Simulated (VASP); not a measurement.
# NbRu (Pm-3m) in VASP: further runs

The runs below take NbRu through single point, with r2SCAN.

Everything below comes from runs of VASP 6.6.1. Logs are shortened: lines on timing, memory, paths and dates and some standing lists are left out, and cuts for length are marked.

## 1. The cell of the first run

It takes space group Pm-3m (No. 221, cubic). Conventional cell: a = 3.184 Å, b = 3.184 Å, c = 3.184 Å, α = 90.00°, β = 90.00°, γ = 90.00°. Nb (site symmetry m-3m) has 8 Ru at 2.76 Å and 6 Nb at 3.18 Å within 3.6 Å. Within 3.6 Å of Ru (site symmetry m-3m) lie 8 Nb at 2.76 Å and 6 Ru at 3.18 Å.

## 2. Single point, r2SCAN, collinear spin, ferromagnetic start

Contents of POSCAR:

```
NbRu
1.0
    3.1840000000      0.0000000000      0.0000000000
    0.0000000000      3.1840000000      0.0000000000
    0.0000000000      0.0000000000      3.1840000000
Nb Ru
1 1
Direct
    0.0000000000      0.0000000000      0.0000000000
    0.5000000000      0.5000000000      0.5000000000
```

Contents of INCAR.step1:

```
  ALGO = Normal
  EDIFF = 1E-4
  ENCUT = 520
  GGA = PE
  ISMEAR = -1
  ISPIN = 2
  LASPH = True
  LCHARG = False
  LMAXMIX = 4
  LREAL = False
  LWAVE = True
  MAGMOM = 1 1.5
  NBANDS = 24
  NELM = 150
  PREC = Accurate
  SIGMA = 0.05
```

Contents of INCAR.step2:

```
  ALGO = Normal
  EDIFF = 1E-6
  ENCUT = 520
  ISIF = 2
  ISMEAR = -1
  ISPIN = 2
  ISTART = 1
  LASPH = True
  LCHARG = True
  LELF = True
  LMAXMIX = 4
  LMIXTAU = True
  LORBIT = 11
  LREAL = False
  LVHAR = True
  LWAVE = False
  MAGMOM = 1 1.5
  METAGGA = R2SCAN
  NBANDS = 24
  NELM = 150
  PREC = Accurate
  SIGMA = 0.05
```

Contents of KPOINTS:

```
k-points
0
Gamma
  10 10 10
```

Potentials or basis: VASP PAW PBE potentials, release 64 (Nb_sv, Ru_pv).

Started as:

```bash
> cat potpaw_PBE.64/Nb_sv/POTCAR potpaw_PBE.64/Ru_pv/POTCAR > POTCAR
> cp INCAR.step1 INCAR
> mpirun -np 1 vasp_std > vasp.out
> cp INCAR.step2 INCAR
> mpirun -np 1 vasp_std > vasp.out
```

OUTCAR:

```text
EDIFF = 1E-6
   ENCUT = 520
   ISIF = 2
   ISMEAR = -1
   ISPIN = 2
   ISTART = 1
   LASPH = True
   LORBIT = 11
   LREAL = False
   METAGGA = R2SCAN
   NELM = 150
   PREC = Accurate

 ion  position               nearest neighbor table
   1  0.000  0.000  0.000-   2 2.76   2 2.76   2 2.76   2 2.76   2 2.76   2 2.76   2 2.76   2 2.76

   2  0.500  0.500  0.500-   1 2.76   1 2.76   1 2.76   1 2.76   1 2.76   1 2.76   1 2.76   1 2.76

  LATTYP: Found a simple cubic cell.
 ALAT       =     3.1840000000

  Lattice vectors:

 A1 = (   3.1840000000,   0.0000000000,   0.0000000000)
 A2 = (   0.0000000000,   3.1840000000,   0.0000000000)
 A3 = (   0.0000000000,   0.0000000000,   3.1840000000)

Analysis of symmetry for initial positions (statically):
=====================================================================
 Subroutine PRICEL returns:
 Original cell was already a primitive cell.

 Routine SETGRP: Setting up the symmetry group for a
 simple cubic supercell.

 Subroutine GETGRP returns: Found 48 space group operations
 (whereof 48 operations were pure point group operations)
 out of a pool of 48 trial point group operations.

The static configuration has the point symmetry O_h .

Analysis of symmetry for dynamics (positions and initial velocities):
=====================================================================
 Subroutine PRICEL returns:
 Original cell was already a primitive cell.

 Routine SETGRP: Setting up the symmetry group for a
 simple cubic supercell.

 Subroutine GETGRP returns: Found 48 space group operations
 (whereof 48 operations were pure point group operations)
 out of a pool of 48 trial point group operations.

The dynamic configuration has the point symmetry O_h .

Analysis of structural, dynamic, and magnetic symmetry:
=====================================================================
 Subroutine PRICEL returns:
 Original cell was already a primitive cell.

 Routine SETGRP: Setting up the symmetry group for a
 simple cubic supercell.

 Subroutine GETGRP returns: Found 48 space group operations
 (whereof 48 operations were pure point group operations)
 out of a pool of 48 trial point group operations.

The overall configuration has the point symmetry O_h .

 Subroutine INISYM returns: Found 48 space group operations
 (whereof 48 operations are pure point group operations),
 and found     1 'primitive' translations

----------------------------------------------------------------------------------------

                                     Primitive cell

  volume of cell :      32.2789

[... 106 lines left out ...]
   IMIX   =      4    mixing-type and parameters
     AMIX     =   0.40;   BMIX     =  1.00
     AMIX_MAG =   1.60;   BMIX_MAG =  1.00
  volume/ion in A,a.u.               =      16.14       108.91
  Fermi-wavevector in a.u.,A,eV,Ry     =   1.542492  2.914888 32.372107  2.379283
  Thomas-Fermi vector in A             =   2.648289
   LORBIT       =     11    0 simple, 1 ext, 2 COOP (PROOUT), +10 PAW based schemes
   METAGGA = R2SCAN    functional components
   LHFCALC =     F    Hartree Fock is set to
   AEXX    =    0.0000 exact exchange contribution
   IVDW    =     0    specifies the selected vdW correction
   LEPSILON=     F    determine dielectric tensor
   LRPA    =     F    only Hartree local field effects (RPA)
 spin polarized calculation
  energy-cutoff  :      520.00
  volume of cell :       32.28
 maximum number of plane-waves:       912
 NGX is ok and might be reduce to    24
   NGX = 11   NGY = 11   NGZ = 11

 number of electron      26.9999997 magnetization       0.4938101

 Free energy of the ion-electron system (eV)
  ---------------------------------------------------
  ext. energy  EPLUGINS =         0.00000000
  ---------------------------------------------------
  free energy    TOTEN  =       -50.71370827 eV

  energy without entropy =      -50.69644573  energy(sigma->0) =      -50.70507700

 E-fermi :  12.2851     XC(G=0): -14.2665

 val. band max:       12.2668332383   @ k =   0.4000   0.4000   0.3000
 cond. band min:      12.2933335384   @ k =   0.3000   0.3000   0.0000
 fundamental gap:      0.0265003001
 Fermi energy:        12.2850801379

 spin component 1

 k-point     1 :       0.0000    0.0000    0.0000
  band No.  band energies     occupation
      1     -45.2371      1.00000
      2     -32.3936      1.00000
      3     -32.3936      1.00000
      4     -32.3936      1.00000
      5     -20.3763      1.00000
      6     -20.3763      1.00000
[... 637 lines left out ...]
     23      28.1373      0.00000
     24      28.7766      0.00000

 [... further k-points ...]

 spin component 2

 k-point     1 :       0.0000    0.0000    0.0000
  band No.  band energies     occupation
      1     -45.1836      1.00000
      2     -31.8724      1.00000
      3     -31.8724      1.00000
      4     -31.8724      1.00000
      5     -20.3042      1.00000
      6     -20.3042      1.00000
[... 637 lines left out ...]
     23      28.2155      0.00000
     24      28.8104      0.00000

 [... further k-points ...]
[... 5 lines left out ...]
  --------------------------------------------------------------------------------------
  -------------------------------------------------------------------------------------
  Total       -0.8659767     -0.8659767     -0.8659767      0.0000000      0.0000000     -0.0000000
  in kB      -42.9830865    -42.9830865    -42.9830865      0.0000000      0.0000000     -0.0000000
  external PRESSURE =     -42.9830865 kB  Pullay stress =       0.0000000 kB

 VOLUME and BASIS-vectors are now :
 -----------------------------------------------------------------------------
  energy-cutoff  :      520.00
  volume of cell :       32.28
      direct lattice vectors                 reciprocal lattice vectors
     3.184000000  0.000000000  0.000000000     0.314070352  0.000000000  0.000000000
     0.000000000  3.184000000  0.000000000     0.000000000  0.314070352  0.000000000
     0.000000000  0.000000000  3.184000000     0.000000000  0.000000000  0.314070352

 POSITION                                       TOTAL-FORCE (eV/Angst)
 -----------------------------------------------------------------------------------
      0.00000      0.00000      0.00000         0.000000      0.000000      0.000000
      1.59200      1.59200      1.59200         0.000000      0.000000      0.000000
 -----------------------------------------------------------------------------------
    total drift:                                0.000000      0.000000     -0.000000

  FREE ENERGIE OF THE ION-ELECTRON SYSTEM (eV)
  ---------------------------------------------------
  free  energy   TOTEN  =       -50.7137082720 eV

  energy  without entropy=      -50.6964457294  energy(sigma->0) =      -50.70507700

 total charge

# of ion       s       p       d       tot
------------------------------------------
    1        2.216   6.040   2.279  10.535
    2        0.402   6.254   6.021  12.677
--------------------------------------------------
tot          2.618  12.294   8.301  23.212

 magnetization (x)

# of ion       s       p       d       tot
------------------------------------------
    1        0.000  -0.008   0.068   0.061
    2        0.011  -0.005   0.463   0.469
--------------------------------------------------
tot          0.012  -0.013   0.531   0.530
```

OSZICAR.step1:

```text
N       E                     dE             d eps       ncg     rms          rms(c)
DAV:   1     0.293397432999E+03    0.29340E+03   -0.15232E+04  5384   0.118E+03
DAV:   2    -0.112124627946E+02   -0.30461E+03   -0.29444E+03  5960   0.430E+02
DAV:   3    -0.202504462911E+02   -0.90380E+01   -0.88315E+01  7912   0.721E+01
DAV:   4    -0.206433029385E+02   -0.39286E+00   -0.39142E+00  7824   0.113E+01
DAV:   5    -0.206517114200E+02   -0.84085E-02   -0.84024E-02  6808   0.161E+00    0.131E+01
DAV:   6    -0.199050709647E+02    0.74664E+00   -0.15675E+00  7984   0.114E+01    0.456E+00
DAV:   7    -0.198768359721E+02    0.28235E-01   -0.11386E+00  6216   0.676E+00    0.315E+00
DAV:   8    -0.197999973998E+02    0.76839E-01   -0.62503E-01  8296   0.408E+00    0.169E+00
DAV:   9    -0.197946848258E+02    0.53126E-02   -0.44186E-02  6384   0.126E+00    0.912E-01
DAV:  10    -0.197960007236E+02   -0.13159E-02   -0.55016E-03  6264   0.627E-01    0.359E-01
DAV:  11    -0.197965849273E+02   -0.58420E-03   -0.11439E-03  7304   0.282E-01    0.400E-02
DAV:  12    -0.197965793021E+02    0.56252E-05   -0.73437E-05  4240   0.676E-02
   1 F= -.19796579E+02 E0= -.19782673E+02  d E =-.278131E-01  mag=     0.1891
```

Wall time 2.3 min (1 thread of AMD EPYC 9R45 (Zen 5), shared host); peak memory 0.18 GiB.

Results:

```yaml
Free_energy: -50.7137 eV
Pressure: -4.3 GPa
Net_moment: 0.49 μB per cell
Site_moments: Nb +0.06; Ru +0.47 μB
Valence_electrons_inside_the_program's_atomic_spheres: Nb 10.54; Ru 12.68
```

Caveat: the cell stands under tension; a moment this small can come from the mesh or the smearing; the PAW data sets were made with another functional, which shifts forces and pressure a little.

## 3. Single point, r2SCAN, collinear spin

POSCAR is that of step 2.

Contents of INCAR.step1:

```
ALGO     = Normal         # electronic algorithm
EDIFF    = 1E-4           # SCF threshold, eV
ENCUT    = 520            # plane-wave cutoff, eV
GGA      = PE             # functional
ISMEAR   = -1             # smearing method
ISPIN    = 2              # spin polarisation
LASPH    = True           # aspherical terms in the spheres
LCHARG   = False          # write CHGCAR
LMAXMIX  = 4              # l up to which the mixer works
LREAL    = False          # projectors in reciprocal space
LWAVE    = True           # write WAVECAR
MAGMOM   = 0 0.1          # initial moments
NBANDS   = 24             # bands
NELM     = 150            # most SCF steps
NUPDOWN  = 0.1            # fixed moment
PREC     = Accurate       # precision mode
SIGMA    = 0.05           # smearing width, eV
```

Contents of INCAR.step2:

```
ALGO     = Normal         # electronic algorithm
EDIFF    = 1E-6           # SCF threshold, eV
ENCUT    = 520            # plane-wave cutoff, eV
ISIF     = 2              # what is computed and relaxed
ISMEAR   = -1             # smearing method
ISPIN    = 2              # spin polarisation
ISTART   = 1            
LASPH    = True           # aspherical terms in the spheres
LCHARG   = False          # write CHGCAR
LMAXMIX  = 4              # l up to which the mixer works
LMIXTAU  = True         
LORBIT   = 11             # projections on sites
LREAL    = False          # projectors in reciprocal space
LWAVE    = False          # write WAVECAR
MAGMOM   = 0 0.1          # initial moments
METAGGA  = R2SCAN         # meta-GGA
NBANDS   = 24             # bands
NELM     = 150            # most SCF steps
NUPDOWN  = 0.1            # fixed moment
PREC     = Accurate       # precision mode
SIGMA    = 0.05           # smearing width, eV
```

KPOINTS is that of step 2.

Potentials or basis: VASP PAW PBE potentials, release 64 (Nb_sv, Ru_pv).

Started as:

```bash
> cat potpaw_PBE.64/Nb_sv/POTCAR potpaw_PBE.64/Ru_pv/POTCAR > POTCAR
> cp INCAR.step1 INCAR
> mpirun -np 1 vasp_std > vasp.out
> cp INCAR.step2 INCAR
> mpirun -np 1 vasp_std > vasp.out
```

Run time: 2.6 min. Hardware: 1 thread of AMD EPYC 9R45 (Zen 5), shared host; peak memory 0.17 GiB.

It converged, with:

```yaml
Free_energy: -50.6919 eV
Pressure: -5.0 GPa
Net_moment: 0.10 μB per cell
Site_moments: Nb -0.08; Ru +0.23 μB
Valence_electrons_inside_the_program's_atomic_spheres: Nb 10.54; Ru 12.67
```

Caveat: the cell stands under tension; the PAW data sets were made with another functional, which shifts forces and pressure a little; the total moment is fixed, so each spin has its own Fermi level and the state may be an excited one.

## 4. Single point, r2SCAN, collinear spin, ferromagnetic start

POSCAR is that of step 3.

Contents of INCAR.step1:

```
ALGO = Normal
EDIFF = 1E-4
ENCUT = 520
GGA = PE
ISMEAR = -1
ISPIN = 2
LASPH = T
LCHARG = F
LMAXMIX = 4
LREAL = F
LWAVE = T
MAGMOM = 0 0.2
NBANDS = 24
NELM = 150
NUPDOWN = 0.2
PREC = Accurate
SIGMA = 0.05
```

Contents of INCAR.step2:

```
ALGO = Normal
EDIFF = 1E-7
ENCUT = 520
ISIF = 2
ISMEAR = -1
ISPIN = 2
ISTART = 1
LASPH = T
LCHARG = F
LMAXMIX = 4
LMIXTAU = T
LORBIT = 11
LREAL = F
LWAVE = F
MAGMOM = 0 0.2
METAGGA = R2SCAN
NBANDS = 24
NELM = 150
NUPDOWN = 0.2
PREC = Accurate
SIGMA = 0.05
```

KPOINTS is that of step 3.

Started as:

```bash
> cat potpaw_PBE.64/Nb_sv/POTCAR potpaw_PBE.64/Ru_pv/POTCAR > POTCAR
> cp INCAR.step1 INCAR
> mpirun -np 1 vasp_std > vasp.out
> cp INCAR.step2 INCAR
> mpirun -np 1 vasp_std > vasp.out
```

It took 2.6 min on 1 thread of AMD EPYC 9R45 (Zen 5), shared host; peak memory 0.17 GiB.

The run converged. Its results:

* Free energy: -50.6989 eV
* Pressure: -4.8 GPa
* Net moment: 0.20 μB per cell
* Site moments: Nb -0.08; Ru +0.35 μB
* Valence electrons inside the program's atomic spheres: Nb 10.54; Ru 12.67

Caveat: the cell stands under tension; the PAW data sets were made with another functional, which shifts forces and pressure a little; the total moment is fixed, so each spin has its own Fermi level and the state may be an excited one.

(Continued in part 2 of 2.)
